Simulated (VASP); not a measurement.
# LiSi2Rh2 (P1) in VASP: a series of runs, part 2 of 3

VASP 6.6.1. The steps go on from the part before.

## Step 3: Single point, r2SCAN

This run uses another cell than the first one, of 13.86 Å³/atom.

Contents of POSCAR:

```
LiSi2Rh2
1.0
    7.1557840000      0.0000000000      0.0000000000
    0.0000000000      6.9129960000      0.0000000000
    0.0000000000      0.0000000000      8.4052070000
Li Si Rh
6 12 12
Direct
   -0.0648566251     -0.0193403844      0.1112762601
    0.4490353538      0.4915668981     -0.0322538160
    0.0224573576      0.0356864086      0.4118042542
    0.4645472809      0.4786202683      0.3577782201
    0.0288996985     -0.0033559979      0.7531997725
    0.5170502631      0.5350936121      0.6762950633
    0.6388957520      0.1410821010      0.0101603684
    0.1248221020      0.3362941335     -0.0121115399
    0.8272468817      0.6108639438     -0.0357278530
    0.2672663121      0.9118188409      0.0305881818
    0.6172489276      0.1688992732      0.3472252379
    0.1393697742      0.3870102051      0.3592059065
    0.8644894815      0.6705920270      0.3008968131
    0.3728731890      0.8611461659      0.3218600089
    0.6728682699      0.1466947182      0.6496806087
    0.1763189051      0.3659484253      0.6369623021
    0.8837186813      0.6552151918      0.6498352747
    0.3745920782      0.8439177456      0.7064430418
    0.3543008006      0.2112542811      0.1657781896
    0.8693946044      0.3406627170      0.1965924218
    0.1534283315      0.6314628274      0.1788891100
    0.6239148638      0.8667009210      0.1324536088
    0.3478584597      0.1060755713      0.5219026730
    0.8220063658      0.3837120693      0.5222239024
    0.2044080705      0.6845223113      0.5150497781
    0.6438288243      0.8253295677      0.4760739385
    0.3523303666      0.1660351026      0.8290099221
    0.8563562008      0.3143499577      0.8475103588
    0.1294617054      0.6117174088      0.8443337564
    0.6804425623      0.8848406682      0.8358390222
```

Contents of INCAR.step1:

```
PREC = Accurate
ENCUT = 520
ISMEAR = -1
SIGMA = 0.05
LREAL = Auto
LASPH = True
NELM = 60
NBANDS = 144
GGA = PE
ALGO = Normal
EDIFF = 1E-4
LWAVE = True
LCHARG = False
```

Contents of INCAR.step2:

```
PREC = Accurate
ENCUT = 520
EDIFF = 1E-7
ISMEAR = -1
SIGMA = 0.05
LREAL = Auto
LASPH = True
NELM = 60
ALGO = Normal
ISIF = 2
LWAVE = False
LCHARG = False
METAGGA = R2SCAN
LMIXTAU = True
NBANDS = 144
ISTART = 1
```

Contents of KPOINTS:

```
Automatic mesh
0
Gamma
  1 1 1
```

Potentials or basis: VASP PAW PBE potentials, release 64 (Li_sv, Si, Rh_pv).

Command:

```sh
$ cat potpaw_PBE.64/Li_sv/POTCAR potpaw_PBE.64/Si/POTCAR potpaw_PBE.64/Rh_pv/POTCAR > POTCAR
$ cp INCAR.step1 INCAR
$ mpirun -np 1 vasp_gam > vasp.out
$ cp INCAR.step2 INCAR
$ mpirun -np 1 vasp_gam > vasp.out
```

It took 16 min on 1 thread of Intel Xeon Platinum 8259CL at 2.50GHz (Skylake/Cascade Lake), shared host; peak memory 0.49 GiB.

The run converged. Its results:

```
Free energy   : -428.1909 eV
Largest force : 4.320 eV/Å
```

Forces on the atoms (eV/Å):
```
Li   0.588 -0.016 -0.194
Li   0.689  0.555  0.517
Li  -0.497 -0.305  0.110
Li   0.671  0.858  0.017
Li   0.280 -0.039 -0.128
Li   0.497 -0.650 -0.167
Si  -0.057  3.372 -0.410
Si   0.385 -1.363  1.591
Si  -0.768  0.944  1.134
Si   0.310 -0.216 -0.580
Si   1.217 -0.699 -0.406
Si   0.012 -1.389 -0.246
Si  -0.993 -0.040  0.519
Si  -0.812 -0.340 -0.624
Si  -1.390 -1.110  0.331
Si  -0.519 -0.536  0.927
Si  -0.274  1.838  0.145
Si   0.393  0.466  0.846
Rh  -0.470 -1.460  0.671
Rh  -0.467  0.393 -0.769
Rh   0.872  1.369 -0.928
Rh  -1.355 -2.511  3.244
Rh   0.128  0.582 -1.824
Rh   0.663 -0.006 -1.865
Rh  -1.204 -0.049  0.609
Rh   1.263  0.107  0.387
Rh   0.912 -0.301  1.582
Rh  -1.223 -0.493  0.074
Rh   0.819  2.108 -1.151
Rh   0.330 -1.067 -3.412
```

Levels at points of the mesh, in eV from the Fermi level:
| k point | band 120 | band 121 | band 122 | band 123 | band 124 | band 125 | band 126 | band 127 |
| --- | --- | --- | --- | --- | --- | --- | --- | --- |
| (0.00, 0.00, 0.00) | -0.38 | -0.38 | -0.14 | -0.09 | 0.07 | 0.42 | 0.63 | 0.79 |

Caveat: the k points lie up to 0.91 Å⁻¹ apart, too coarse for converged energies, forces and pressures; the cutoff is under 1.25 times the usual one of these potentials, so pressure, stress and relaxed cells hold a basis-set (Pulay) error; the PAW data sets were made with another functional, which shifts forces and pressure a little.

## Step 4: Single point, r2SCAN

This run uses another cell than the first one, of 13.86 Å³/atom.

Contents of POSCAR:

```
LiSi2Rh2
1.0
    7.1557842130      0.0000000000      0.0000000000
    0.0000000000      6.9129957470      0.0000000000
    0.0000000000      0.0000000000      8.4052072071
Li Si Rh
6 12 12
Direct
    0.0229883958     -0.0244322442      0.0509803018
    0.3600863194      0.5678580088     -0.0309213079
   -0.0277677462     -0.0265586739      0.4239276810
    0.4779210633      0.4233041806      0.3675459657
    0.0593785373      0.0291190690      0.7596600349
    0.5314581724      0.4984091017      0.6885731496
    0.6223776273      0.2794446967      0.0143125561
    0.1114622767      0.3508898441      0.0379764582
    0.7720747071      0.5912921329      0.0004996902
    0.3285733513      0.8851444763      0.0053538240
    0.6590752124      0.1044120417      0.3294267389
    0.1601920860      0.3376683692      0.3797169923
    0.7813539136      0.6427893438      0.2737469694
    0.3658578741      0.7985250103      0.3247629633
    0.6318245304      0.1716477260      0.6653137587
    0.1273235711      0.3329236823      0.6849682415
    0.8347373009      0.6869814728      0.6757596642
    0.3479422976      0.8507744276      0.6921542630
    0.3580739614      0.2195574908      0.1665753105
    0.8672564481      0.3360916287      0.2000307617
    0.1736776799      0.6593234202      0.1749629680
    0.6182271388      0.8768123433      0.1322751448
    0.3923399472      0.1442500526      0.4727307611
    0.8193930708      0.4180242699      0.5260191559
    0.1931164997      0.6593668168      0.5375953131
    0.6586699458      0.8112112614      0.4696969275
    0.3710564658      0.1635904377      0.8361721284
    0.8980427314      0.2590049330      0.8596099801
    0.1037342628      0.6245483374      0.8510081695
    0.6428785250      0.8765953606      0.8077254769
```

Contents of INCAR.step1:

```
SYSTEM = LiSi2Rh2
ALGO = Normal
EDIFF = 1E-4
ENCUT = 520
GGA = PE
ISMEAR = -1
LASPH = .TRUE.
LCHARG = .FALSE.
LREAL = Auto
LWAVE = .TRUE.
NBANDS = 144
NELM = 60
PREC = Accurate
SIGMA = 0.05
```

Contents of INCAR.step2:

```
SYSTEM = LiSi2Rh2
ALGO = Normal
EDIFF = 1E-6
ENCUT = 520
ISIF = 2
ISMEAR = -1
ISTART = 1
LASPH = .TRUE.
LCHARG = .FALSE.
LMIXTAU = .TRUE.
LREAL = Auto
LWAVE = .FALSE.
METAGGA = R2SCAN
NBANDS = 144
NELM = 60
PREC = Accurate
SIGMA = 0.05
```

Contents of KPOINTS:

```
k-points
0
G
  1 1 1
  0 0 0
```

Potentials or basis: VASP PAW PBE potentials, release 64 (Li_sv, Si, Rh_pv).

Command:

```sh
$ cat potpaw_PBE.64/Li_sv/POTCAR potpaw_PBE.64/Si/POTCAR potpaw_PBE.64/Rh_pv/POTCAR > POTCAR
$ cp INCAR.step1 INCAR
$ mpirun -np 1 vasp_gam > vasp.out
$ cp INCAR.step2 INCAR
$ mpirun -np 1 vasp_gam > vasp.out
```

OUTCAR:

```text
SYSTEM = LiSi2Rh2
   EDIFF = 1E-6
   ENCUT = 520
   ISIF = 2
   ISMEAR = -1
   ISTART = 1
   LASPH = .TRUE.
   LREAL = Auto
   METAGGA = R2SCAN
   NELM = 60
   PREC = Accurate

 ion  position               nearest neighbor table
   1  0.023  0.976  0.051-  10 2.31   5 2.49  21 2.65   8 2.67  28 2.69
   2  0.360  0.568  0.969-  29 2.12  10 2.23  21 2.27   8 2.40   7 2.76  19 2.92
   3  0.972  0.973  0.424-  26 2.54  11 2.54  25 2.85
   4  0.478  0.423  0.368-  23 2.21  12 2.35  19 2.36  11 2.58  14 2.74  13 2.76  24 2.78  25 2.98

   5  0.059  0.029  0.760-  28 2.14  16 2.25  18 2.47   1 2.49  27 2.50  29 2.92
   6  0.531  0.498  0.689-  15 2.38  17 2.53  24 2.53  18 2.77  27 2.87  30 2.91  25 2.95  26 2.98

   7  0.622  0.279  0.014-  19 2.32  28 2.37  20 2.38   9 2.41  27 2.47   2 2.76  11 2.92  22 2.95
                            15 3.03
   8  0.111  0.351  0.038-  20 2.22  28 2.23  19 2.26   2 2.40  29 2.46  21 2.46   1 2.67  27 2.83
                            12 2.89   9 2.96  16 2.97
   9  0.772  0.591  0.000-  13 2.33   7 2.41  22 2.52  20 2.53  29 2.70  30 2.71  28 2.74  17 2.84
                             8 2.96
  10  0.329  0.885  0.005-   2 2.23   1 2.31  22 2.33  21 2.39  27 2.41  18 2.65  19 2.69  29 2.74
[... 267 lines left out ...]
      2     -39.3067      2.00000
      3     -39.2647      2.00000
      4     -39.2617      2.00000
      5     -39.2358      2.00000
      6     -39.2250      2.00000
[... 127 lines left out ...]
    134      11.3229      0.00000
    135      11.5620      0.00000
 [bands above 135 left out]

------------------------ aborting loop because EDIFF is reached ----------------------------------------

  FORCE on cell =-STRESS in cart. coord.  units (eV):
  Direction    XX          YY          ZZ          XY          YZ          ZX
  --------------------------------------------------------------------------------------
  -------------------------------------------------------------------------------------
  Total       20.8971697     13.0737652      4.9448711     -3.7574562      9.6527643      3.1218273
  in kB       80.5241414     50.3778135     19.0543269    -14.4787998     37.1954944     12.0294981
  external PRESSURE =      49.9854273 kB  Pullay stress =       0.0000000 kB

 VOLUME and BASIS-vectors are now :
 -----------------------------------------------------------------------------
  energy-cutoff  :      520.00
  volume of cell :      415.79
      direct lattice vectors                 reciprocal lattice vectors
     7.155784213  0.000000000  0.000000000     0.139747087  0.000000000  0.000000000
     0.000000000  6.912995747  0.000000000     0.000000000  0.144655087  0.000000000
     0.000000000  0.000000000  8.405207207     0.000000000  0.000000000  0.118973866

 POSITION                                       TOTAL-FORCE (eV/Angst)
 -----------------------------------------------------------------------------------
      0.16450      6.74410      0.42850        -1.425407      0.010011      0.629519
      2.57670      3.92560      8.14531         3.356588     -1.934845     -0.110903
      6.95708      6.72940      3.56320         0.776910     -0.065119     -0.098954
      3.41990      2.92630      3.08930         1.496780      2.356641      0.017532
      0.42490      0.20130      6.38510        -0.176874     -2.752951     -0.614143
      3.80300      3.44550      5.78760        -0.811568      0.762108      0.332966
[... 22 lines left out ...]
      0.74230      4.31750      7.15290        -1.908504      0.519967     -0.773462
      4.60030      6.05990      6.78910         0.515753      0.244855      1.571871
 -----------------------------------------------------------------------------------
    total drift:                               -0.047717      0.001460      0.109900

  FREE ENERGIE OF THE ION-ELECTRON SYSTEM (eV)
  ---------------------------------------------------
  free  energy   TOTEN  =      -424.1212259345 eV

  energy  without entropy=     -424.0471421152  energy(sigma->0) =     -424.08418402
```

Wall time 12 min (1 thread of Intel Xeon Platinum 8259CL at 2.50GHz (Skylake/Cascade Lake), shared host); peak memory 0.5 GiB.

Results:

```
Free energy   : -424.1212 eV
Largest force : 4.651 eV/Å
```

Forces in eV/Å, atoms in the order of the input:
```
Li  -1.425  0.010  0.630
Li   3.357 -1.935 -0.111
Li   0.777 -0.065 -0.099
Li   1.497  2.357  0.018
Li  -0.177 -2.753 -0.614
Li  -0.812  0.762  0.333
Si  -0.818 -0.442 -0.163
Si   1.957 -0.181 -0.722
Si   0.098  0.808 -1.710
Si   0.275  0.836 -0.180
Si   1.140  1.643 -0.251
Si  -2.064  1.141 -0.331
Si   1.696 -0.721  0.925
Si   1.935  2.221  1.957
Si   1.351 -0.074 -0.419
Si   1.624  2.351 -1.547
Si   2.175 -0.485 -0.001
Si   1.083  0.522  0.673
Rh  -0.119 -1.116 -0.824
Rh  -0.224 -0.774  0.835
Rh  -3.538 -1.222  0.050
Rh  -0.649 -0.209 -0.213
Rh  -1.515 -3.450  2.727
Rh   0.764 -1.511  0.016
Rh  -1.663 -1.252 -1.061
Rh  -1.535  0.704  0.331
Rh  -1.330  0.729 -0.578
Rh  -2.467  1.341 -0.470
Rh  -1.909  0.520 -0.773
Rh   0.516  0.245  1.572
```

Caveat: the k points lie up to 0.91 Å⁻¹ apart, too coarse for converged energies, forces and pressures; the cutoff is under 1.25 times the usual one of these potentials, so pressure, stress and relaxed cells hold a basis-set (Pulay) error; the atoms stand as in a frame of molecular dynamics; the PAW data sets were made with another functional, which shifts forces and pressure a little.

[end of part 2 of 3]
